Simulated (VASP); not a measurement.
# SnClF (P4/nmm) in VASP: a series of runs, part 2 of 2

VASP 6.6.1. Earlier steps stand in the parts before.

**3. Single point, PBEsol**

File INCAR:

```
SYSTEM = SnClF
PREC = Accurate ; ENCUT = 520
EDIFF = 1E-7 ; ISMEAR = 0
SIGMA = 0.01 ; LREAL = .FALSE.
LASPH = .TRUE. ; NELM = 80
ALGO = Normal ; ISIF = 2
LWAVE = .FALSE. ; LCHARG = .FALSE.
GGA = PS ; NBANDS = 37
```

File KPOINTS:

```
Automatic mesh
0
G
  5 5 3
  0 0 0
```

File POSCAR:

```
SnClF
1.0
    4.0549780000      0.0000000000      0.0000000000
    0.0000000000      4.0549780000      0.0000000000
    0.0000000000      0.0000000000      7.3638700000
Sn Cl F
2 2 2
Direct
    0.0000000000      0.5000000000      0.7963900000
    0.5000000000      0.0000000000      0.2036100000
    0.5000000000      0.0000000000      0.6506330000
    0.0000000000      0.5000000000      0.3493670000
    0.5000000000      0.5000000000      0.0000000000
    0.0000000000      0.0000000000      0.0000000000
```

Potentials or basis: VASP PAW PBE potentials, release 64 (Sn_d, Cl, F).

Started as:

```sh
$ cat potpaw_PBE.64/Sn_d/POTCAR potpaw_PBE.64/Cl/POTCAR potpaw_PBE.64/F/POTCAR > POTCAR
$ mpirun -np 1 vasp_std > vasp.out
```

OUTCAR:

```text
SYSTEM = SnClF
   PREC = Accurate
   ENCUT = 520
   EDIFF = 1E-7
   ISMEAR = 0
   LREAL = .FALSE.
   LASPH = .TRUE.
   NELM = 80
   ISIF = 2
   GGA = PS

 ion  position               nearest neighbor table
   1  0.000  0.500  0.796-   5 2.52   6 2.52   6 2.52   5 2.52   3 3.06   3 3.06   3 3.06   3 3.06

   2  0.500  0.000  0.204-   5 2.52   6 2.52   5 2.52   6 2.52   4 3.06   4 3.06   4 3.06   4 3.06

   3  0.500  0.000  0.651-   1 3.06   1 3.06   1 3.06   1 3.06
   4  0.000  0.500  0.349-   2 3.06   2 3.06   2 3.06   2 3.06
   5  0.500  0.500  0.000-   1 2.52   2 2.52   2 2.52   1 2.52
   6  0.000  0.000  0.000-   1 2.52   2 2.52   1 2.52   2 2.52

  LATTYP: Found a simple tetragonal cell.
 ALAT       =     4.0549780000
 C/A-ratio  =     1.8160073865

  Lattice vectors:

 A1 = (   4.0549780000,   0.0000000000,   0.0000000000)
 A2 = (   0.0000000000,   4.0549780000,   0.0000000000)
 A3 = (   0.0000000000,   0.0000000000,   7.3638700000)

Analysis of symmetry for initial positions (statically):
=====================================================================
 Subroutine PRICEL returns:
 Original cell was already a primitive cell.

 Routine SETGRP: Setting up the symmetry group for a
 simple tetragonal supercell.

 Subroutine GETGRP returns: Found 16 space group operations
 (whereof  8 operations were pure point group operations)
 out of a pool of 16 trial point group operations.

The static configuration has the point symmetry D_2d.
 The point group associated with its full space group is D_4h.

Analysis of symmetry for dynamics (positions and initial velocities):
=====================================================================
 Subroutine PRICEL returns:
 Original cell was already a primitive cell.
[... 121 lines left out ...]
   IALGO  =     38    algorithm
   IMIX   =      4    mixing-type and parameters
     AMIX     =   0.40;   BMIX     =  1.00
     AMIX_MAG =   1.60;   BMIX_MAG =  1.00
  volume/ion in A,a.u.               =      20.18       136.18
  Fermi-wavevector in a.u.,A,eV,Ry     =   1.266027  2.392445 21.807766  1.602826
  Thomas-Fermi vector in A             =   2.399250
   LORBIT       =      0    0 simple, 1 ext, 2 COOP (PROOUT), +10 PAW based schemes
   GGA     = PS    functional components
   LHFCALC =     F    Hartree Fock is set to
   AEXX    =    0.0000 exact exchange contribution
   IVDW    =     0    specifies the selected vdW correction
   LEPSILON=     F    determine dielectric tensor
   LRPA    =     F    only Hartree local field effects (RPA)
 non-spin polarized calculation
 Gauss-broadening in eV      SIGMA  =   0.01
  energy-cutoff  :      520.00
  volume of cell :      121.08
 maximum number of plane-waves:      3315
 NGX is ok and might be reduce to    30
   NGX = 15   NGY = 15   NGZ = 27

 number of electron      55.9999998 magnetization

 Free energy of the ion-electron system (eV)
  ---------------------------------------------------
  ext. energy  EPLUGINS =         0.00000000
  ---------------------------------------------------
  free energy    TOTEN  =       -26.08809816 eV

  energy without entropy =      -26.08809816  energy(sigma->0) =      -26.08809816

 E-fermi :   3.3984     XC(G=0):  -9.8165

 val. band max:        3.3080442677   @ k =   0.4000   0.0000   0.3333
 cond. band min:       5.9694250767   @ k =   0.0000   0.0000   0.3333
 fundamental gap:      2.6613808089
 Fermi energy:         3.3983834899

 k-point     1 :       0.0000    0.0000    0.0000
  band No.  band energies     occupation
      1     -18.9676      2.00000
      2     -18.5778      2.00000
      3     -16.9922      2.00000
      4     -16.9913      2.00000
      5     -16.9852      2.00000
      6     -16.9841      2.00000
[... 469 lines left out ...]
     36      12.6557      0.00000
     37      14.0734      0.00000

------------------------ aborting loop because EDIFF is reached ----------------------------------------

  FORCE on cell =-STRESS in cart. coord.  units (eV):
  Direction    XX          YY          ZZ          XY          YZ          ZX
  --------------------------------------------------------------------------------------
  -------------------------------------------------------------------------------------
  Total       -2.7382806     -2.7382806     -2.3676516      0.0000000     -0.0000000      0.0000000
  in kB      -36.2330937    -36.2330937    -31.3289076      0.0000000     -0.0000000      0.0000000
  external PRESSURE =     -34.5983650 kB  Pullay stress =       0.0000000 kB

 VOLUME and BASIS-vectors are now :
 -----------------------------------------------------------------------------
  energy-cutoff  :      520.00
  volume of cell :      121.08
      direct lattice vectors                 reciprocal lattice vectors
     4.054978000  0.000000000  0.000000000     0.246610462  0.000000000  0.000000000
     0.000000000  4.054978000  0.000000000     0.000000000  0.246610462  0.000000000
     0.000000000  0.000000000  7.363870000     0.000000000  0.000000000  0.135798160

 POSITION                                       TOTAL-FORCE (eV/Angst)
 -----------------------------------------------------------------------------------
      0.00000      2.02749      5.86451         0.000000     -0.000000      0.181966
      2.02749      0.00000      1.49936        -0.000000     -0.000000     -0.181966
      2.02749      0.00000      4.79118         0.000000     -0.000000      0.089755
      0.00000      2.02749      2.57269         0.000000      0.000000     -0.089755
      2.02749      2.02749      0.00000        -0.000000     -0.000000      0.000000
      0.00000      0.00000      0.00000         0.000000      0.000000      0.000000
 -----------------------------------------------------------------------------------
    total drift:                                0.000000      0.000000      0.000000

  FREE ENERGIE OF THE ION-ELECTRON SYSTEM (eV)
  ---------------------------------------------------
  free  energy   TOTEN  =       -26.0880981607 eV

  energy  without entropy=      -26.0880981607  energy(sigma->0) =      -26.08809816
```

It took 52 s on 1 thread of Intel Xeon Platinum 8259CL at 2.50GHz (Skylake/Cascade Lake), shared host; peak memory 0.23 GiB.

What came out:

- Free energy: -26.0881 eV
- Pressure: -3.5 GPa
- Largest force: 0.182 eV/Å
- Band gap on the k mesh: 2.66 eV, indirect (least direct gap 2.98 eV)

Forces in eV/Å, atoms in the order of the input:
```
Sn   0.000  0.000  0.182
Sn   0.000  0.000 -0.182
Cl   0.000  0.000  0.090
Cl   0.000  0.000 -0.090
F    0.000  0.000  0.000
F    0.000  0.000  0.000
```

Caveat: the PAW data sets were made with another functional, which shifts forces and pressure a little; spin-orbit coupling is left out, which moves the levels of the heavy elements.

**4. Single point, LDA**

File INCAR:

```
PREC = Accurate ; ENCUT = 520
EDIFF = 1E-6 ; ISMEAR = 0
SIGMA = 0.01 ; LREAL = False
LASPH = True ; NELM = 80
ALGO = Normal ; ISIF = 2
LWAVE = False ; LCHARG = False
NBANDS = 37
```

File KPOINTS:

```
regular mesh
0
Gamma
  5 5 3
```

POSCAR is that of step 3.

Potentials or basis: VASP PAW LDA potentials, release 64 (Sn_d, Cl, F).

Started as:

```sh
$ cat potpaw_LDA.64/Sn_d/POTCAR potpaw_LDA.64/Cl/POTCAR potpaw_LDA.64/F/POTCAR > POTCAR
$ mpirun -np 1 vasp_std > vasp.out
```

OUTCAR:

```text
PREC = Accurate
   ENCUT = 520
   EDIFF = 1E-6
   ISMEAR = 0
   LREAL = False
   LASPH = True
   NELM = 80
   ISIF = 2

 ion  position               nearest neighbor table
   1  0.000  0.500  0.796-   5 2.52   6 2.52   6 2.52   5 2.52   3 3.06   3 3.06   3 3.06   3 3.06

   2  0.500  0.000  0.204-   5 2.52   6 2.52   5 2.52   6 2.52   4 3.06   4 3.06   4 3.06   4 3.06

   3  0.500  0.000  0.651-   1 3.06   1 3.06   1 3.06   1 3.06
   4  0.000  0.500  0.349-   2 3.06   2 3.06   2 3.06   2 3.06
   5  0.500  0.500  0.000-   1 2.52   2 2.52   2 2.52   1 2.52
   6  0.000  0.000  0.000-   1 2.52   2 2.52   1 2.52   2 2.52
[... 675 lines left out ...]
  -------------------------------------------------------------------------------------
  Total       -4.5576290     -4.5576290     -4.2016298      0.0000000     -0.0000000      0.0000000
  in kB      -60.3068202    -60.3068202    -55.5962184      0.0000000     -0.0000000      0.0000000
  external PRESSURE =     -58.7366196 kB  Pullay stress =       0.0000000 kB

 VOLUME and BASIS-vectors are now :
 -----------------------------------------------------------------------------
  energy-cutoff  :      520.00
  volume of cell :      121.08
      direct lattice vectors                 reciprocal lattice vectors
     4.054978000  0.000000000  0.000000000     0.246610462  0.000000000  0.000000000
     0.000000000  4.054978000  0.000000000     0.000000000  0.246610462  0.000000000
     0.000000000  0.000000000  7.363870000     0.000000000  0.000000000  0.135798160

 POSITION                                       TOTAL-FORCE (eV/Angst)
 -----------------------------------------------------------------------------------
      0.00000      2.02749      5.86451        -0.000000      0.000000      0.325862
      2.02749      0.00000      1.49936         0.000000      0.000000     -0.325862
      2.02749      0.00000      4.79118        -0.000000      0.000000      0.126381
      0.00000      2.02749      2.57269        -0.000000      0.000000     -0.126381
      2.02749      2.02749      0.00000        -0.000000      0.000000      0.000000
      0.00000      0.00000      0.00000        -0.000000     -0.000000      0.000000
 -----------------------------------------------------------------------------------
    total drift:                                0.000000      0.000000      0.000000

  FREE ENERGIE OF THE ION-ELECTRON SYSTEM (eV)
  ---------------------------------------------------
  free  energy   TOTEN  =       -27.8479814288 eV

  energy  without entropy=      -27.8479814288  energy(sigma->0) =      -27.84798143
```

OSZICAR:

```text
N       E                     dE             d eps       ncg     rms          rms(c)
DAV:   1     0.657160313278E+03    0.65716E+03   -0.26436E+04   949   0.200E+03
DAV:   2     0.795000325380E+02   -0.57766E+03   -0.55132E+03   946   0.585E+02
DAV:   3    -0.242656675521E+02   -0.10377E+03   -0.10097E+03  1021   0.194E+02
DAV:   4    -0.298696213797E+02   -0.56040E+01   -0.55704E+01  1022   0.493E+01
DAV:   5    -0.300336561698E+02   -0.16403E+00   -0.16398E+00  1064   0.932E+00    0.849E+00
DAV:   6    -0.279652761854E+02    0.20684E+01   -0.67109E+00  1185   0.179E+01    0.399E+00
DAV:   7    -0.278920549707E+02    0.73221E-01   -0.79230E-01   988   0.451E+00    0.228E+00
DAV:   8    -0.278519619385E+02    0.40093E-01   -0.15286E-01  1088   0.232E+00    0.643E-01
DAV:   9    -0.278479091314E+02    0.40528E-02   -0.20959E-02  1318   0.128E+00    0.235E-01
DAV:  10    -0.278478961060E+02    0.13025E-04   -0.59028E-03  1098   0.576E-01    0.734E-02
DAV:  11    -0.278479630690E+02   -0.66963E-04   -0.36268E-04  1145   0.112E-01    0.421E-02
DAV:  12    -0.278479834390E+02   -0.20370E-04   -0.54306E-05  1017   0.438E-02    0.125E-02
DAV:  13    -0.278479813541E+02    0.20849E-05   -0.12912E-05  1052   0.248E-02    0.200E-03
DAV:  14    -0.278479814288E+02   -0.74696E-07   -0.12623E-06   707   0.843E-03
   1 F= -.27847981E+02 E0= -.27847981E+02  d E =-.422455E-13
```

stdout:

```text
POSCAR found type information on POSCAR SnClF
 POSCAR found :  3 types and       6 ions
 scaLAPACK will be used
 LDA part: xc-table for (Slater(with rela. corr.)+CA(PZ))
 , standard interpolation
 POSCAR, INCAR and KPOINTS ok, starting setup
 FFT: planning ... GRIDC
 FFT: planning ... GRID_SOFT
 FFT: planning ... GRID
 WAVECAR not read
 entering main loop
```

Wall time 42 s (1 thread of Intel Xeon Platinum 8259CL at 2.50GHz (Skylake/Cascade Lake), shared host); peak memory 0.2 GiB.

What came out:

* Free energy: -27.8480 eV
* Pressure: -5.9 GPa
* Largest force: 0.326 eV/Å
* Band gap on the k mesh: 2.61 eV, indirect (least direct gap 2.90 eV)

Forces on the atoms (eV/Å):
```
Sn   0.000  0.000  0.326
Sn   0.000  0.000 -0.326
Cl   0.000  0.000  0.126
Cl   0.000  0.000 -0.126
F    0.000  0.000  0.000
F    0.000  0.000  0.000
```

Stress tensor (GPa, compression positive):
```
-6.03  0.00  0.00
 0.00 -6.03  0.00
 0.00  0.00 -5.56
```

Levels at points of the mesh, in eV from the valence-band top:
```csv
k point,band 24,band 25,band 26,band 27,band 28,band 29,band 30,band 31,band 32,band 33
"(0.00, 0.00, 0.00)",-1.99,-1.99,-1.53,-1.53,-0.45,3.29,4.31,5.44,5.44,6.29
```

Caveat: spin-orbit coupling is left out, which moves the levels of the heavy elements.

**5. The runs side by side**

| level | potentials or basis | gap on the mesh (eV) | pressure (GPa) | largest force (eV/Å) |
| --- | --- | --- | --- | --- |
| BLYP | VASP PAW PBE potentials, release 64 (Sn_d, Cl, F) | 2.88 | 2.7 | 0.03 |
| PBEsol | VASP PAW PBE potentials, release 64 (Sn_d, Cl, F) | 2.66 | -3.5 | 0.18 |
| LDA | VASP PAW LDA potentials, release 64 (Sn_d, Cl, F) | 2.61 | -5.9 | 0.33 |

Alike in all rows: task single point; no spin polarisation; cell as given; k mesh 5 × 5 × 3; cutoff (eV) 520; smearing gaussian 0.01 eV.

Caveats: spin-orbit coupling is left out, which moves the levels of the heavy elements; the PAW data sets were made with another functional, which shifts forces and pressure a little (some runs).

Absolute energies hang on the potentials; compare differences alone.
